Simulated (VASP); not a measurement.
# HgTe (F-43m) in VASP: single point with LDA

Aim: the single point of HgTe with LDA.

Program: VASP 6.6.1. These are calculated values, not measurements. Logs are shortened: lines on timing, memory, paths and dates and some standing lists are left out, and cuts for length are marked.

## 1. The cell of the first run

The structure is cubic, space group F-43m (No. 216). The conventional cell has a = 6.470 Å, b = 6.470 Å, c = 6.470 Å, α = 90.00°, β = 90.00°, γ = 90.00°. Within 3.7 Å of Hg (site symmetry -43m) lie 4 Te at 2.80 Å. Within 3.7 Å of Te (site symmetry -43m) lie 4 Hg at 2.80 Å.

## 2. Single point, LDA

INCAR reads:

```
SYSTEM = HgTe
  PREC = Accurate
  ENCUT = 520
  EDIFF = 1E-6
  ISMEAR = 0
  SIGMA = 0.02
  LREAL = .FALSE.
  LASPH = .TRUE.
  NELM = 60
  ALGO = Normal
  ISIF = 2
  LWAVE = .FALSE.
  LCHARG = .TRUE.
  GGA = CA
  LELF = .TRUE.
  LVHAR = .TRUE.
  NBANDS = 16
```

KPOINTS reads:

```
regular mesh
0
G
  6 6 6
  0 0 0
```

POSCAR reads:

```
HgTe
1.0
    0.0000000000      3.2350000000      3.2350000000
    3.2350000000      0.0000000000      3.2350000000
    3.2350000000      3.2350000000      0.0000000000
Hg Te
1 1
Direct
    0.0000000000      0.0000000000      0.0000000000
    0.2500000000      0.2500000000      0.2500000000
```

Potentials or basis: VASP PAW LDA potentials, release 64 (Hg, Te).

Started as:

```bash
> cat potpaw_LDA.64/Hg/POTCAR potpaw_LDA.64/Te/POTCAR > POTCAR
> mpirun -np 1 vasp_std > vasp.out
```

OUTCAR:

```text
SYSTEM = HgTe
   PREC = Accurate
   ENCUT = 520
   EDIFF = 1E-6
   ISMEAR = 0
   LREAL = .FALSE.
   LASPH = .TRUE.
   NELM = 60
   ISIF = 2
   GGA = CA

 ion  position               nearest neighbor table
   1  0.000  0.000  0.000-   2 2.80   2 2.80   2 2.80   2 2.80
   2  0.250  0.250  0.250-   1 2.80   1 2.80   1 2.80   1 2.80

  LATTYP: Found a face centered cubic cell.
 ALAT       =     6.4700000000

  Lattice vectors:

 A1 = (   0.0000000000,   3.2350000000,   3.2350000000)
 A2 = (   3.2350000000,   0.0000000000,   3.2350000000)
 A3 = (   3.2350000000,   3.2350000000,   0.0000000000)

Analysis of symmetry for initial positions (statically):
=====================================================================
 Subroutine PRICEL returns:
 Original cell was already a primitive cell.

 Routine SETGRP: Setting up the symmetry group for a
 face centered cubic supercell.

 Subroutine GETGRP returns: Found 24 space group operations
 (whereof 24 operations were pure point group operations)
 out of a pool of 48 trial point group operations.

The static configuration has the point symmetry T_d .

Analysis of symmetry for dynamics (positions and initial velocities):
=====================================================================
 Subroutine PRICEL returns:
 Original cell was already a primitive cell.

 Routine SETGRP: Setting up the symmetry group for a
 face centered cubic supercell.

 Subroutine GETGRP returns: Found 24 space group operations
 (whereof 24 operations were pure point group operations)
 out of a pool of 48 trial point group operations.

The dynamic configuration has the point symmetry T_d .

 Subroutine INISYM returns: Found 24 space group operations
 (whereof 24 operations are pure point group operations),
 and found     1 'primitive' translations

----------------------------------------------------------------------------------------

                                     Primitive cell

  volume of cell :      67.7100

  direct lattice vectors                    reciprocal lattice vectors
     0.000000000  3.235000000  3.235000000    -0.154559505  0.154559505  0.154559505
     3.235000000  0.000000000  3.235000000     0.154559505 -0.154559505  0.154559505
     3.235000000  3.235000000  0.000000000     0.154559505  0.154559505 -0.154559505

  length of vectors
     4.574980874  4.574980874  4.574980874     0.267704916  0.267704916  0.267704916

  position of ions in fractional coordinates (direct lattice)
     0.000000000  0.000000000  0.000000000
     0.250000000  0.250000000  0.250000000

  ion indices of the primitive-cell ions
   primitive index   ion index
                 1           1
                 2           2

----------------------------------------------------------------------------------------

 KPOINTS: regular mesh

Automatic generation of k-mesh.
 Grid dimensions read from file:
 generate k-points for:    6    6    6

 Generating k-lattice:

  Cartesian coordinates                     Fractional coordinates (reciprocal lattice)
    -0.025759918  0.025759918  0.025759918     0.166666667  0.000000000  0.000000000
     0.025759918 -0.025759918  0.025759918     0.000000000  0.166666667  0.000000000
     0.025759918  0.025759918 -0.025759918     0.000000000  0.000000000  0.166666667

  Length of vectors
     0.044617486  0.044617486  0.044617486

  Shift w.r.t. Gamma in fractional coordinates (k-lattice)
     0.000000000  0.000000000  0.000000000

 Subroutine IBZKPT returns following result:
 ===========================================

 Found     16 irreducible k-points:

 Following reciprocal coordinates:
            Coordinates               Weight
  0.000000  0.000000  0.000000      1.000000
  0.166667  0.000000  0.000000      8.000000
  0.333333  0.000000  0.000000      8.000000
  0.500000  0.000000  0.000000      4.000000
  0.166667  0.166667  0.000000      6.000000
  0.333333  0.166667  0.000000     24.000000
[... 8 lines left out ...]
 -0.333333  0.333333  0.166667     24.000000
 -0.333333  0.500000  0.166667     12.000000
   k-points           NKPTS =     16   k-points in BZ     NKDIM =     16   number of bands    NBANDS=     16
   number of dos      NEDOS =    301   number of ions     NIONS =      2
   total plane-waves  NPLWV =  46656
   dimension x,y,z NGX =    36 NGY =   36 NGZ =   36
   dimension x,y,z NGXF=    72 NGYF=   72 NGZF=   72
   ions per type =               1   1
   NGX,Y,Z   is equivalent  to a cutoff of  13.08, 13.08, 13.08 a.u.
   NGXF,Y,Z  is equivalent  to a cutoff of  26.16, 26.16, 26.16 a.u.
 SYSTEM =  HgTe
   PREC   = accura    normal or accurate (medium, high low for compatibility)
   ISTART =      0    job   : 0-new  1-cont  2-samecut
   ICHARG =      2    charge: 1-file 2-atom 10-const
   ISPIN  =      1    spin polarized calculation?
   LNONCOLLINEAR =      F non collinear calculations
   LSORBIT =      F    spin-orbit coupling
   LASPH  =      T    aspherical Exc in radial PAW
   ENCUT  =  520.0 eV  38.22 Ry    6.18 a.u.   8.51  8.51  8.51*2*pi/ulx,y,z
   NELM   =     60;   NELMIN=  2; NELMDL= -5     # of ELM steps
   EDIFF  = 0.1E-05   stopping-criterion for ELM
   LREAL  =      F    real-space projection
   EDIFFG = 0.1E-04   stopping-criterion for IOM
   NSW    =      0    number of steps for IOM
   IBRION =     -1    ionic relax: 0-MD 1-quasi-New 2-CG
   NFREE  =      0    steps in history (QN), initial steepest desc. (CG)
   ISIF   =      2    stress and relaxation
   ISYM   =      2    0-nonsym 1-usesym 2-fastsym
   POTIM  = 0.5000    time-step for ionic-motion
   TEBEG  =    0.0;   TEEND  =   0.0 temperature during run
   PSTRESS=    0.0 pullay stress
   NELECT =      18.0000    total number of electrons
   NUPDOWN=      -1.0000    fix difference up-down
   EMIN   =  10.00;   EMAX   =-10.00  energy-range for DOS
   EFERMI =   0.00;   METHOD = LEGACY
   ISMEAR =     0;   SIGMA  =   0.02  broadening in eV -4-tet -1-fermi 0-gaus
   EFERMI_NEDOS =   21; number of points for ismear=-14 and -15
   IALGO  =     38    algorithm
   IMIX   =      4    mixing-type and parameters
     AMIX     =   0.40;   BMIX     =  1.00
     AMIX_MAG =   1.60;   BMIX_MAG =  1.00
  volume/ion in A,a.u.               =      33.86       228.46
  Fermi-wavevector in a.u.,A,eV,Ry     =   1.052644  1.989208 15.076054  1.108059
  Thomas-Fermi vector in A             =   2.187734
   LORBIT       =      0    0 simple, 1 ext, 2 COOP (PROOUT), +10 PAW based schemes
   GGA     = CA    functional components
   LHFCALC =     F    Hartree Fock is set to
   AEXX    =    0.0000 exact exchange contribution
   IVDW    =     0    specifies the selected vdW correction
   LEPSILON=     F    determine dielectric tensor
   LRPA    =     F    only Hartree local field effects (RPA)
 non-spin polarized calculation
 Gauss-broadening in eV      SIGMA  =   0.02
  energy-cutoff  :      520.00
  volume of cell :       67.71
 maximum number of plane-waves:      1853
 NGX is ok and might be reduce to    36
   NGX = 17   NGY = 17   NGZ = 17

 number of electron      18.0000002 magnetization

 Free energy of the ion-electron system (eV)
  ---------------------------------------------------
  ext. energy  EPLUGINS =         0.00000000
  ---------------------------------------------------
  free energy    TOTEN  =        -5.02384665 eV

  energy without entropy =       -5.02370382  energy(sigma->0) =       -5.02377524

 E-fermi :   2.8836     XC(G=0):  -9.0861

 val. band max:        2.8775259736   @ k =   0.0000   0.0000   0.0000
 cond. band min:       3.4731609820   @ k =   0.5000   0.0000   0.0000
 fundamental gap:      0.5956350083
 Fermi energy:         2.8836173396

 k-point     1 :       0.0000    0.0000    0.0000
  band No.  band energies     occupation
      1      -9.1422      2.00000
      2      -4.4853      2.00000
      3      -4.4853      2.00000
      4      -4.4853      2.00000
      5      -3.9567      2.00000
      6      -3.9567      2.00000
[... 8 lines left out ...]
     15      12.3833      0.00000
     16      12.3833      0.00000

 k-point     2 :       0.1667    0.0000    0.0000
  band No.  band energies     occupation
      1      -9.0094      2.00000
      2      -4.4493      2.00000
      3      -4.4493      2.00000
      4      -4.4314      2.00000
      5      -3.9597      2.00000
      6      -3.9597      2.00000
[... 8 lines left out ...]
     15      11.3439      0.00000
     16      11.3439      0.00000

 k-point     3 :       0.3333    0.0000    0.0000
  band No.  band energies     occupation
      1      -8.7239      2.00000
      2      -4.3869      2.00000
      3      -4.3869      2.00000
      4      -4.1459      2.00000
      5      -3.9510      2.00000
      6      -3.9510      2.00000
[... 8 lines left out ...]
     15      11.6564      0.00000
     16      11.6564      0.00000

 k-point     4 :       0.5000    0.0000    0.0000
  band No.  band energies     occupation
      1      -8.5705      2.00000
      2      -4.3628      2.00000
      3      -4.3628      2.00000
      4      -3.9365      2.00000
      5      -3.9365      2.00000
      6      -3.6578      2.00000
[... 8 lines left out ...]
     15      12.8243      0.00000
     16      12.8243      0.00000
[... 172 lines left out ...]
 k-point    14 :       0.5000    0.3333    0.1667
  band No.  band energies     occupation
      1      -8.5267      2.00000
      2      -4.3175      2.00000
      3      -4.2892      2.00000
      4      -4.1131      2.00000
      5      -3.9339      2.00000
      6      -3.8164      2.00000
[... 8 lines left out ...]
     15      12.9840      0.00000
     16      13.7943      0.00000

 k-point    15 :      -0.3333    0.3333    0.1667
  band No.  band energies     occupation
      1      -8.4229      2.00000
      2      -4.2935      2.00000
      3      -4.2568      2.00000
      4      -4.0085      2.00000
      5      -3.9681      2.00000
      6      -3.5011      2.00000
[... 8 lines left out ...]
     15      13.0604      0.00000
     16      13.7840      0.00000

 k-point    16 :      -0.3333    0.5000    0.1667
  band No.  band energies     occupation
      1      -8.3714      2.00000
      2      -4.2739      2.00000
      3      -4.2028      2.00000
      4      -4.0788      2.00000
      5      -3.9406      2.00000
      6      -3.3873      2.00000
[... 8 lines left out ...]
     15      13.6618      0.00000
     16      13.9253      0.00000

------------------------ aborting loop because EDIFF is reached ----------------------------------------

  FORCE on cell =-STRESS in cart. coord.  units (eV):
  Direction    XX          YY          ZZ          XY          YZ          ZX
  --------------------------------------------------------------------------------------
  -------------------------------------------------------------------------------------
  Total       -0.1808858     -0.1808858     -0.1808858      0.0000000      0.0000000     -0.0000000
  in kB       -4.2801818     -4.2801818     -4.2801818      0.0000000      0.0000000     -0.0000000
  external PRESSURE =      -4.2801818 kB  Pullay stress =       0.0000000 kB

 VOLUME and BASIS-vectors are now :
 -----------------------------------------------------------------------------
  energy-cutoff  :      520.00
  volume of cell :       67.71
      direct lattice vectors                 reciprocal lattice vectors
     0.000000000  3.235000000  3.235000000    -0.154559505  0.154559505  0.154559505
     3.235000000  0.000000000  3.235000000     0.154559505 -0.154559505  0.154559505
     3.235000000  3.235000000  0.000000000     0.154559505  0.154559505 -0.154559505

 POSITION                                       TOTAL-FORCE (eV/Angst)
 -----------------------------------------------------------------------------------
      0.00000      0.00000      0.00000        -0.000000     -0.000000     -0.000000
      1.61750      1.61750      1.61750         0.000000      0.000000      0.000000
 -----------------------------------------------------------------------------------
    total drift:                               -0.000000     -0.000000     -0.000000

  FREE ENERGIE OF THE ION-ELECTRON SYSTEM (eV)
  ---------------------------------------------------
  free  energy   TOTEN  =        -5.0238466547 eV

  energy  without entropy=       -5.0237038193  energy(sigma->0) =       -5.02377524
```

Run time: 12 s. Hardware: 1 thread of Intel Xeon Platinum 8488C (Sapphire Rapids), shared host; peak memory 0.17 GiB.

What came out:

```yaml
Free_energy: -5.0238 eV
Pressure: -0.4 GPa
Band_gap_on_the_k_mesh: zero (filled and empty bands touch)
```

Levels at points of the mesh, in eV from the Fermi level:
| k point | band 6 | band 7 | band 8 | band 9 | band 10 | band 11 | band 12 | band 13 |
| --- | --- | --- | --- | --- | --- | --- | --- | --- |
| (0.00, 0.00, 0.00) | -6.84 | -0.88 | -0.01 | -0.01 | -0.01 | 4.15 | 4.15 | 4.15 |
| (0.50, 0.00, 0.00) | -6.54 | -5.54 | -1.00 | -1.00 | 0.59 | 4.95 | 4.95 | 6.62 |
| (0.50, 0.50, 0.00) | -6.40 | -5.47 | -2.29 | -2.29 | 1.81 | 2.32 | 8.01 | 8.73 |

Caveat: semilocal functionals underestimate gaps, so a narrow gap can read as zero; spin-orbit coupling is left out, which moves the levels of the heavy elements.
